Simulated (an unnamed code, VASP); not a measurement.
# SnO2 (Cassiterite): VASP beside the unnamed code

One calculation is typed for both programs; each brings its own data sets and cutoff. How far apart do they land?

Method: plane waves, with VASP 6.6.1 beside it; zone-centre phonons at LDA and relaxation of cell and atoms at r2SCAN, in the unnamed code.

### Step 1. The starting structure

Symmetry: P4_2/mnm, No. 136, tetragonal system. The conventional cell has a = 4.738 Å, b = 4.738 Å, c = 3.187 Å, α = 90.00°, β = 90.00°, γ = 90.00°. Sn has 6 O at 2.05 to 2.06 Å nearest. O has 3 Sn at 2.05 to 2.06 Å nearest. Farther neighbours and most contacts between anions are not listed.

### Step 2. VASP: zone-centre phonons, LDA

Second derivatives magnify differences that forces hide, and they need a tight electronic threshold.

Lines of VASP's logs that name or quote its potential files are left out.

INCAR reads:

```
SYSTEM = SnO2
PREC = Accurate
ENCUT = 520
EDIFF = 1E-08
NELM = 100
ISMEAR = 0
SIGMA = 0.03
LREAL = .FALSE.
ALGO = Normal
GGA = CA
NBANDS = 32
LORBIT = 11
LWAVE = .FALSE.
LCHARG = .FALSE.
KPAR = 8
IBRION = 6
NFREE = 2
POTIM = 0.015
NSW = 1
ISIF = 2
```

POSCAR reads:

```
SnO2
1.0
    4.7380000000      0.0000000000      0.0000000000
    0.0000000000      4.7380000000      0.0000000000
    0.0000000000      0.0000000000      3.1865000000
Sn O
2 4
Direct
    0.5000000000      0.5000000000      0.5000000000
    0.0000000000      0.0000000000      0.0000000000
    0.8059365171      0.1940634829      0.5000000000
    0.6940634829      0.6940634829      0.0000000000
    0.1940634829      0.8059365171      0.5000000000
    0.3059365171      0.3059365171      0.0000000000
```

KPOINTS reads:

```
Automatic mesh
0
Gamma
6 6 6
0 0 0
```

PAW data sets: Sn_d and O (LDA family, release 64).

Launch:

```
mpirun -np 8 vasp_std
```

Numbers of over 12 decimals in the logs are rounded to 6 here.

The program printed:

```text
[banner, memory and clock lines left out]
running    8 mpi-ranks, on    1 nodes
 distrk:  each k-point on    1 cores,    8 groups
 distr:  one band on    1 cores,    1 groups

 POSCAR found type information on POSCAR SnO
 POSCAR found :  2 types and       6 ions
|                                                                             |
|           W    W    AA    RRRRR   N    N  II  N    N   GGGG   !!!           |
|           W    W   A  A   R    R  NN   N  II  NN   N  G    G  !!!           |
|           W    W  A    A  R    R  N N  N  II  N N  N  G       !!!           |
|           W WW W  AAAAAA  RRRRR   N  N N  II  N  N N  G  GGG   !            |
|           WW  WW  A    A  R   R   N   NN  II  N   NN  G    G                |
|           W    W  A    A  R    R  N    N  II  N    N   GGGG   !!!           |
|                                                                             |
|     For optimal performance we recommend to set                             |
|       NCORE = 2 up to number-of-cores-per-socket                            |
|     NCORE specifies how many cores store one orbital (NPAR=cpu/NCORE).      |
|     This setting can greatly improve the performance of VASP for DFT.       |
|     The default, NCORE=1 might be grossly inefficient on modern             |
|     multi-core architectures or massively parallel machines. Do your        |
|     Unfortunately you need to use the default for GW and RPA                |
|     calculations (for HF NCORE is supported but not extensively tested      |
|     yet).                                                                   |
|                                                                             |

 LDA part: xc-table for (Slater(with rela. corr.)+CA(PZ))
 , standard interpolation
 POSCAR, INCAR and KPOINTS ok, starting setup
 FFT: planning ... GRIDC
 FFT: planning ... GRID_SOFT
 FFT: planning ... GRID
 WAVECAR not read
 entering main loop
       N       E                     dE             d eps       ncg     rms          rms(c)
DAV:   1     0.625133706217E+03    0.62513E+03   -0.26285E+04  2824   0.255E+03
DAV:   2     0.464714931452E+02   -0.57866E+03   -0.55486E+03  2856   0.671E+02
DAV:   3    -0.440623385592E+02   -0.90534E+02   -0.89476E+02  2984   0.220E+02
DAV:   4    -0.483031143497E+02   -0.42408E+01   -0.42266E+01  3072   0.528E+01
DAV:   5    -0.484388718900E+02   -0.13576E+00   -0.13570E+00  3288   0.953E+00    0.158E+01
DAV:   6    -0.423344819825E+02    0.61044E+01   -0.22087E+01  4120   0.701E+01    0.615E+00
DAV:   7    -0.423736624459E+02   -0.39180E-01   -0.21168E+00  2912   0.840E+00    0.325E+00
DAV:   8    -0.422974214546E+02    0.76241E-01   -0.29681E-01  3976   0.523E+00    0.755E-01
DAV:   9    -0.422802639925E+02    0.17157E-01   -0.68805E-02  4048   0.386E+00    0.135E-01
DAV:  10    -0.422804042389E+02   -0.14025E-03   -0.47153E-03  3672   0.605E-01    0.481E-02
DAV:  11    -0.422804106602E+02   -0.64213E-05   -0.23930E-04  4064   0.209E-01    0.216E-02
DAV:  12    -0.422804143917E+02   -0.37315E-05   -0.24267E-05  3432   0.434E-02    0.155E-02
DAV:  13    -0.422804104793E+02    0.39124E-05   -0.14460E-05  4176   0.486E-02    0.175E-03
DAV:  14    -0.422804105882E+02   -0.10893E-06   -0.14503E-06  3072   0.921E-03    0.811E-04
DAV:  15    -0.422804105936E+02   -0.53706E-08   -0.74226E-08  3456   0.215E-03
   1 F= -.42280411E+02 E0= -.42280411E+02  d E =-.123551E-27
[... from here on, the cycles between the ionic steps are left out ...]
   2 F= -.42277677E+02 E0= -.42277677E+02  d E =-.120646E-22
   3 F= -.42277677E+02 E0= -.42277677E+02  d E =-.120605E-22
   4 F= -.42278128E+02 E0= -.42278128E+02  d E =-.225248E-23
   5 F= -.42278128E+02 E0= -.42278128E+02  d E =-.225994E-23
   6 F= -.42278893E+02 E0= -.42278893E+02  d E =-.363161E-27
   7 F= -.42278880E+02 E0= -.42278880E+02  d E =-.335638E-21
   8 F= -.42278929E+02 E0= -.42278929E+02  d E =-.580452E-23
 Finite differences progress:
  Degree of freedom:   4/  4
  Displacement:        1/  2
  Total:               7/  8
 bond charge predicted
       N       E                     dE             d eps       ncg     rms          rms(c)
DAV:   1    -0.422748805054E+02    0.40484E-02   -0.39055E+00  4424   0.107E+01    0.267E-01
DAV:   2    -0.422795362969E+02   -0.46558E-02   -0.58832E-02  5440   0.167E+00    0.145E-01
DAV:   3    -0.422789838353E+02    0.55246E-03   -0.15653E-03  5368   0.330E-01    0.564E-02
DAV:   4    -0.422789263310E+02    0.57504E-04   -0.47852E-04  5792   0.164E-01    0.192E-02
DAV:   5    -0.422789297158E+02   -0.33848E-05   -0.66643E-05  4944   0.582E-02    0.119E-02
DAV:   6    -0.422789292141E+02    0.50163E-06   -0.28445E-06  5960   0.163E-02    0.426E-03
DAV:   7    -0.422789288706E+02    0.34355E-06   -0.99834E-07  5320   0.941E-03    0.565E-04
DAV:   8    -0.422789288955E+02   -0.24942E-07   -0.26666E-07  5352   0.337E-03    0.505E-04
DAV:   9    -0.422789288944E+02    0.11205E-08   -0.76558E-09  3392   0.855E-04
   9 F= -.42278929E+02 E0= -.42278929E+02  d E =-.579382E-23
 Finite differences progress:
  Degree of freedom:   4/  4
  Displacement:        2/  2
  Total:               8/  8
```

Parts of OUTCAR (step 2):

```text
ion  position               nearest neighbor table
   1  0.500  0.500  0.500-   3 2.05   5 2.05   4 2.06   6 2.06   4 2.06   6 2.06   2 3.71   2 3.71
                             2 3.71   2 3.71   2 3.71   2 3.71   2 3.71   2 3.71
   2  0.000  0.000  0.000-   4 2.05   6 2.05   5 2.06   3 2.06   3 2.06   5 2.06   1 3.71   1 3.71
                             1 3.71   1 3.71   1 3.71   1 3.71   1 3.71   1 3.71
   3  0.806  0.194  0.500-   1 2.05   2 2.06   2 2.06
   4  0.694  0.694  0.000-   2 2.05   1 2.06   1 2.06
   5  0.194  0.806  0.500-   1 2.05   2 2.06   2 2.06
   6  0.306  0.306  0.000-   2 2.05   1 2.06   1 2.06

  LATTYP: Found a simple tetragonal cell.
 ALAT       =     4.7380000000
 C/A-ratio  =     0.6725411566

 Subroutine GETGRP returns: Found 16 space group operations
 (whereof  8 operations were pure point group operations)

The static configuration has the point symmetry D_2h.
 The point group associated with its full space group is D_4h.

 Found     40 irreducible k-points:

   k-points           NKPTS =     40   k-points in BZ     NKDIM =     40   number of bands    NBANDS=     32

   dimension x,y,z NGX =    36 NGY =   36 NGZ =   24
   dimension x,y,z NGXF=    72 NGYF=   72 NGZF=   48

   ENCUT  =  520.0 eV  38.22 Ry    6.18 a.u.   8.81  8.81  5.92*2*pi/ulx,y,z

   NELECT =      52.0000    total number of electrons

 k-points in reciprocal lattice and weights: Automatic mesh
   0.00000000  0.00000000  0.00000000       0.005
   0.16666667  0.00000000  0.00000000       0.019
   0.33333333  0.00000000  0.00000000       0.019
   0.50000000  0.00000000  0.00000000       0.009
   0.16666667  0.16666667  0.00000000       0.019
   0.33333333  0.16666667  0.00000000       0.037
   0.50000000  0.16666667  0.00000000       0.019
   0.33333333  0.33333333  0.00000000       0.019
   0.50000000  0.33333333  0.00000000       0.019
[...]
0.50000000  0.33333333  0.50000000       0.019
   0.50000000  0.50000000  0.50000000       0.005

 average (electrostatic) potential at core
       1 -99.2044       2 -99.2042       3 -68.9954       4 -68.9956       5 -68.9957
       6 -68.9956

 E-fermi :   6.0690

 k-point     1 :       0.0000    0.0000    0.0000
  band No.  band energies     occupation
    ...
     22       4.5975      2.00000
     23       4.5977      2.00000
     24       5.0586      2.00000
     25       5.0589      2.00000
     26       5.8699      2.00000
     27       7.0139      0.00000
     28      11.8274      0.00000
     29      11.9461      0.00000
     30      11.9461      0.00000
     31      15.9368      0.00000
    ...

 k-point     2 :       0.1667    0.0000    0.0000
  band No.  band energies     occupation
    ...
     22       4.5064      2.00000
     23       4.6045      2.00000
     24       4.6203      2.00000
     25       5.0789      2.00000
     26       5.7248      2.00000
     27       7.7082      0.00000
     28      11.5939      0.00000
     29      12.0639      0.00000
     30      12.2074      0.00000
     31      16.2215      0.00000
    ...

 k-point     3 :       0.3333    0.0000    0.0000
  band No.  band energies     occupation
    ...
     22       4.1869      2.00000
     23       4.6212      2.00000
     24       4.6425      2.00000
     25       5.1312      2.00000
     26       5.4138      2.00000
     27       8.9531      0.00000
     28      11.0860      0.00000
     29      12.4083      0.00000
     30      12.5752      0.00000
     31      16.5788      0.00000
    ...

  FREE ENERGIE OF THE ION-ELECTRON SYSTEM (eV)
  ---------------------------------------------------
  free  energy   TOTEN  =       -42.2789288944 eV

  energy  without entropy=      -42.2789288944  energy(sigma->0) =      -42.27892889

 Eigenvectors and eigenvalues of the dynamical matrix
 ----------------------------------------------------

   1 f  =   22.584321 THz   141.901473 2PiTHz  753.331854 cm-1    93.401204 meV
             X         Y         Z           dx          dy          dz
      2.369000  2.369000  1.593250    -0.000000   -0.000000    0.000000
      0.000000  0.000000  0.000000     0.000000   -0.000000    0.000000
      3.818527  0.919473  1.593250     0.353553   -0.353553    0.000000
      3.288473  3.288473  0.000000     0.353553    0.353553    0.000000
      0.919473  3.818527  1.593250    -0.353553    0.353553    0.000000
      1.449527  1.449527  0.000000    -0.353553   -0.353553   -0.000000

   2 f  =   18.767981 THz   117.922700 2PiTHz  626.032449 cm-1    77.618096 meV
             X         Y         Z           dx          dy          dz
      2.369000  2.369000  1.593250     0.000000    0.000000   -0.000000
      0.000000  0.000000  0.000000     0.000000    0.000000    0.000000
      3.818527  0.919473  1.593250     0.353553   -0.353553   -0.000000
      3.288473  3.288473  0.000000    -0.353553   -0.353553    0.000000
      0.919473  3.818527  1.593250    -0.353553    0.353553   -0.000000
      1.449527  1.449527  0.000000     0.353553    0.353553    0.000000

   3 f  =   17.958092 THz   112.834021 2PiTHz  599.017478 cm-1    74.268668 meV
             X         Y         Z           dx          dy          dz
      2.369000  2.369000  1.593250     0.158530    0.168942    0.000000
      0.000000  0.000000  0.000000     0.103656    0.118972   -0.000000
      3.818527  0.919473  1.593250     0.117344    0.073395    0.000000
      3.288473  3.288473  0.000000    -0.474310   -0.465390   -0.000000
      0.919473  3.818527  1.593250     0.117344    0.073395    0.000000
      1.449527  1.449527  0.000000    -0.474310   -0.465390   -0.000000

   4 f  =   17.958092 THz   112.834021 2PiTHz  599.017478 cm-1    74.268668 meV
             X         Y         Z           dx          dy          dz
      2.369000  2.369000  1.593250     0.118972   -0.103656   -0.000000
      0.000000  0.000000  0.000000     0.168942   -0.158530   -0.000000
      3.818527  0.919473  1.593250    -0.465390    0.474310    0.000000
      3.288473  3.288473  0.000000     0.073395   -0.117344    0.000000
      0.919473  3.818527  1.593250    -0.465390    0.474310   -0.000000
      1.449527  1.449527  0.000000     0.073395   -0.117344    0.000000

   5 f  =   16.806455 THz   105.598070 2PiTHz  560.602992 cm-1    69.505881 meV
             X         Y         Z           dx          dy          dz
      2.369000  2.369000  1.593250     0.000000    0.000000   -0.208755
      0.000000  0.000000  0.000000     0.000000    0.000000    0.208755
      3.818527  0.919473  1.593250     0.000000    0.000000   -0.477714
      3.288473  3.288473  0.000000    -0.000000   -0.000000    0.477714
      0.919473  3.818527  1.593250     0.000000   -0.000000   -0.477714
      1.449527  1.449527  0.000000    -0.000000   -0.000000    0.477714

   6 f  =   14.019426 THz    88.086650 2PiTHz  467.637707 cm-1    57.979660 meV
             X         Y         Z           dx          dy          dz
      2.369000  2.369000  1.593250    -0.000000    0.000000    0.000000
      0.000000  0.000000  0.000000    -0.000000   -0.000000    0.000000
      3.818527  0.919473  1.593250     0.000000    0.000000    0.700797
      3.288473  3.288473  0.000000     0.000000   -0.000000    0.094251
      0.919473  3.818527  1.593250    -0.000000   -0.000000   -0.700797
      1.449527  1.449527  0.000000     0.000000    0.000000   -0.094251

   7 f  =   14.019426 THz    88.086650 2PiTHz  467.637707 cm-1    57.979660 meV
             X         Y         Z           dx          dy          dz
      2.369000  2.369000  1.593250    -0.000000   -0.000000    0.000000
      0.000000  0.000000  0.000000    -0.000000   -0.000000    0.000000
      3.818527  0.919473  1.593250     0.000000   -0.000000    0.094251
      3.288473  3.288473  0.000000     0.000000   -0.000000   -0.700797
      0.919473  3.818527  1.593250    -0.000000   -0.000000   -0.094251
      1.449527  1.449527  0.000000     0.000000    0.000000    0.700797

   8 f  =   13.929546 THz    87.521917 2PiTHz  464.639634 cm-1    57.607947 meV
             X         Y         Z           dx          dy          dz
      2.369000  2.369000  1.593250    -0.000000    0.000000   -0.326114
      0.000000  0.000000  0.000000    -0.000000    0.000000   -0.326114
      3.818527  0.919473  1.593250    -0.000000   -0.000000    0.443649
      3.288473  3.288473  0.000000     0.000000    0.000000    0.443649
      0.919473  3.818527  1.593250     0.000000    0.000000    0.443649
      1.449527  1.449527  0.000000    -0.000000    0.000000    0.443649

   9 f  =   10.407695 THz    65.393475 2PiTHz  347.163331 cm-1    43.042748 meV
             X         Y         Z           dx          dy          dz
      2.369000  2.369000  1.593250     0.000000   -0.000000    0.000000
      0.000000  0.000000  0.000000     0.000000    0.000000    0.000000
      3.818527  0.919473  1.593250    -0.353553   -0.353553    0.000000
      3.288473  3.288473  0.000000    -0.353553    0.353553   -0.000000
      0.919473  3.818527  1.593250     0.353553    0.353553   -0.000000
      1.449527  1.449527  0.000000     0.353553   -0.353553    0.000000

  10 f  =    8.395876 THz    52.752842 2PiTHz  280.056264 cm-1    34.722536 meV
             X         Y         Z           dx          dy          dz
      2.369000  2.369000  1.593250    -0.066700    0.672467   -0.000000
      0.000000  0.000000  0.000000    -0.105748   -0.677456    0.000000
      3.818527  0.919473  1.593250     0.119205    0.070758   -0.000000
      3.288473  3.288473  0.000000     0.115307   -0.063974   -0.000000
      0.919473  3.818527  1.593250     0.119205    0.070758    0.000000
      1.449527  1.449527  0.000000     0.115307   -0.063974    0.000000

  11 f  =    8.395876 THz    52.752842 2PiTHz  280.056264 cm-1    34.722536 meV
             X         Y         Z           dx          dy          dz
      2.369000  2.369000  1.593250     0.677456   -0.105748   -0.000000
      0.000000  0.000000  0.000000    -0.672467   -0.066700    0.000000
      3.818527  0.919473  1.593250     0.063974    0.115307   -0.000000
      3.288473  3.288473  0.000000    -0.070758    0.119205   -0.000000
      0.919473  3.818527  1.593250     0.063974    0.115307    0.000000
      1.449527  1.449527  0.000000    -0.070758    0.119205   -0.000000

  12 f  =    6.719085 THz    42.217258 2PiTHz  224.124562 cm-1    27.787892 meV
             X         Y         Z           dx          dy          dz
      2.369000  2.369000  1.593250    -0.320741   -0.320774    0.000000
      0.000000  0.000000  0.000000    -0.028445   -0.028819    0.000000
      3.818527  0.919473  1.593250     0.444049    0.444085   -0.000000
      3.288473  3.288473  0.000000     0.030596    0.031113   -0.000000
      0.919473  3.818527  1.593250     0.444049    0.444085    0.000000
      1.449527  1.449527  0.000000     0.030596    0.031113    0.000000

  13 f  =    6.719085 THz    42.217258 2PiTHz  224.124562 cm-1    27.787892 meV
             X         Y         Z           dx          dy          dz
      2.369000  2.369000  1.593250     0.028819   -0.028445   -0.000000
      0.000000  0.000000  0.000000     0.320774   -0.320741   -0.000000
      3.818527  0.919473  1.593250    -0.031113    0.030596   -0.000000
      3.288473  3.288473  0.000000    -0.444085    0.444049   -0.000000
      0.919473  3.818527  1.593250    -0.031113    0.030596   -0.000000
      1.449527  1.449527  0.000000    -0.444085    0.444049   -0.000000
    [... 42 further lines ...]
      3.288473  3.288473  0.000000     0.000000    0.000000   -0.230598
      0.919473  3.818527  1.593250     0.000000    0.000000   -0.230598
      1.449527  1.449527  0.000000     0.000000    0.000000   -0.230598

 ELASTIC MODULI CONTR FROM IONIC RELAXATION (kBar)
 Direction    XX          YY          ZZ          XY          YZ          ZX
 --------------------------------------------------------------------------------
 XX         -76.3772     56.2948    -46.9145      0.0000      0.0000      0.0000
 YY          56.2948    -76.3772    -46.9145      0.0000     -0.0000      0.0000
 ZZ         -46.9145    -46.9145   -219.1929      0.0000     -0.0000      0.0000
 XY           0.0000     -0.0000      0.0000    -28.3593     -0.0000     -0.0000
 YZ           0.0000     -0.0000     -0.0000     -0.0000   -224.5777     -0.0000
 ZX           0.0000      0.0000      0.0000     -0.0000     -0.0000   -224.5776
 --------------------------------------------------------------------------------

 total charge
# of ion       s       p       d       tot
------------------------------------------
    1        0.894   1.125  10.389  12.408
    2        0.894   1.125  10.389  12.408
    3        1.549   3.493   0.000   5.042
    4        1.549   3.493   0.000   5.042
    5        1.549   3.493   0.000   5.042
    6        1.549   3.493   0.000   5.042
--------------------------------------------------
tot          7.984  16.224  20.779  44.987

[... 1 further part left out ...]
```

CONTCAR:

```
SnO2
   1.00000000000000
     4.7380000000000004    0.0000000000000000    0.0000000000000000
     0.0000000000000000    4.7380000000000004    0.0000000000000000
     0.0000000000000000    0.0000000000000000    3.1865000000000001
  Sn              O
     2     4
Direct
     0.5000000000000000    0.5000000000000000    0.5000000000000000
     0.0000000000000000    0.0000000000000000    0.0000000000000000
     0.8059365171000010    0.1940634828999990    0.4952926408284953
     0.6940634828999990    0.6940634828999990    0.0000000000000000
     0.1940634828999990    0.8059365171000010    0.5000000000000000
     0.3059365171000010    0.3059365171000010    0.0000000000000000
```

(Part 1 of 2 ends here.)

[Lines on the potential files, build, host, timing and source positions are cut from VASP's logs without a mark.]

[Logs are printed without paths, hosts, clocks, repeated set-up lines and the standing remarks that a program may print on its own settings, such as how far it seeks lower states.]

[Hosts, paths, dates, database ids (printed as entryN), source tags and the programs' standing remarks are cut or masked in the printed files.]
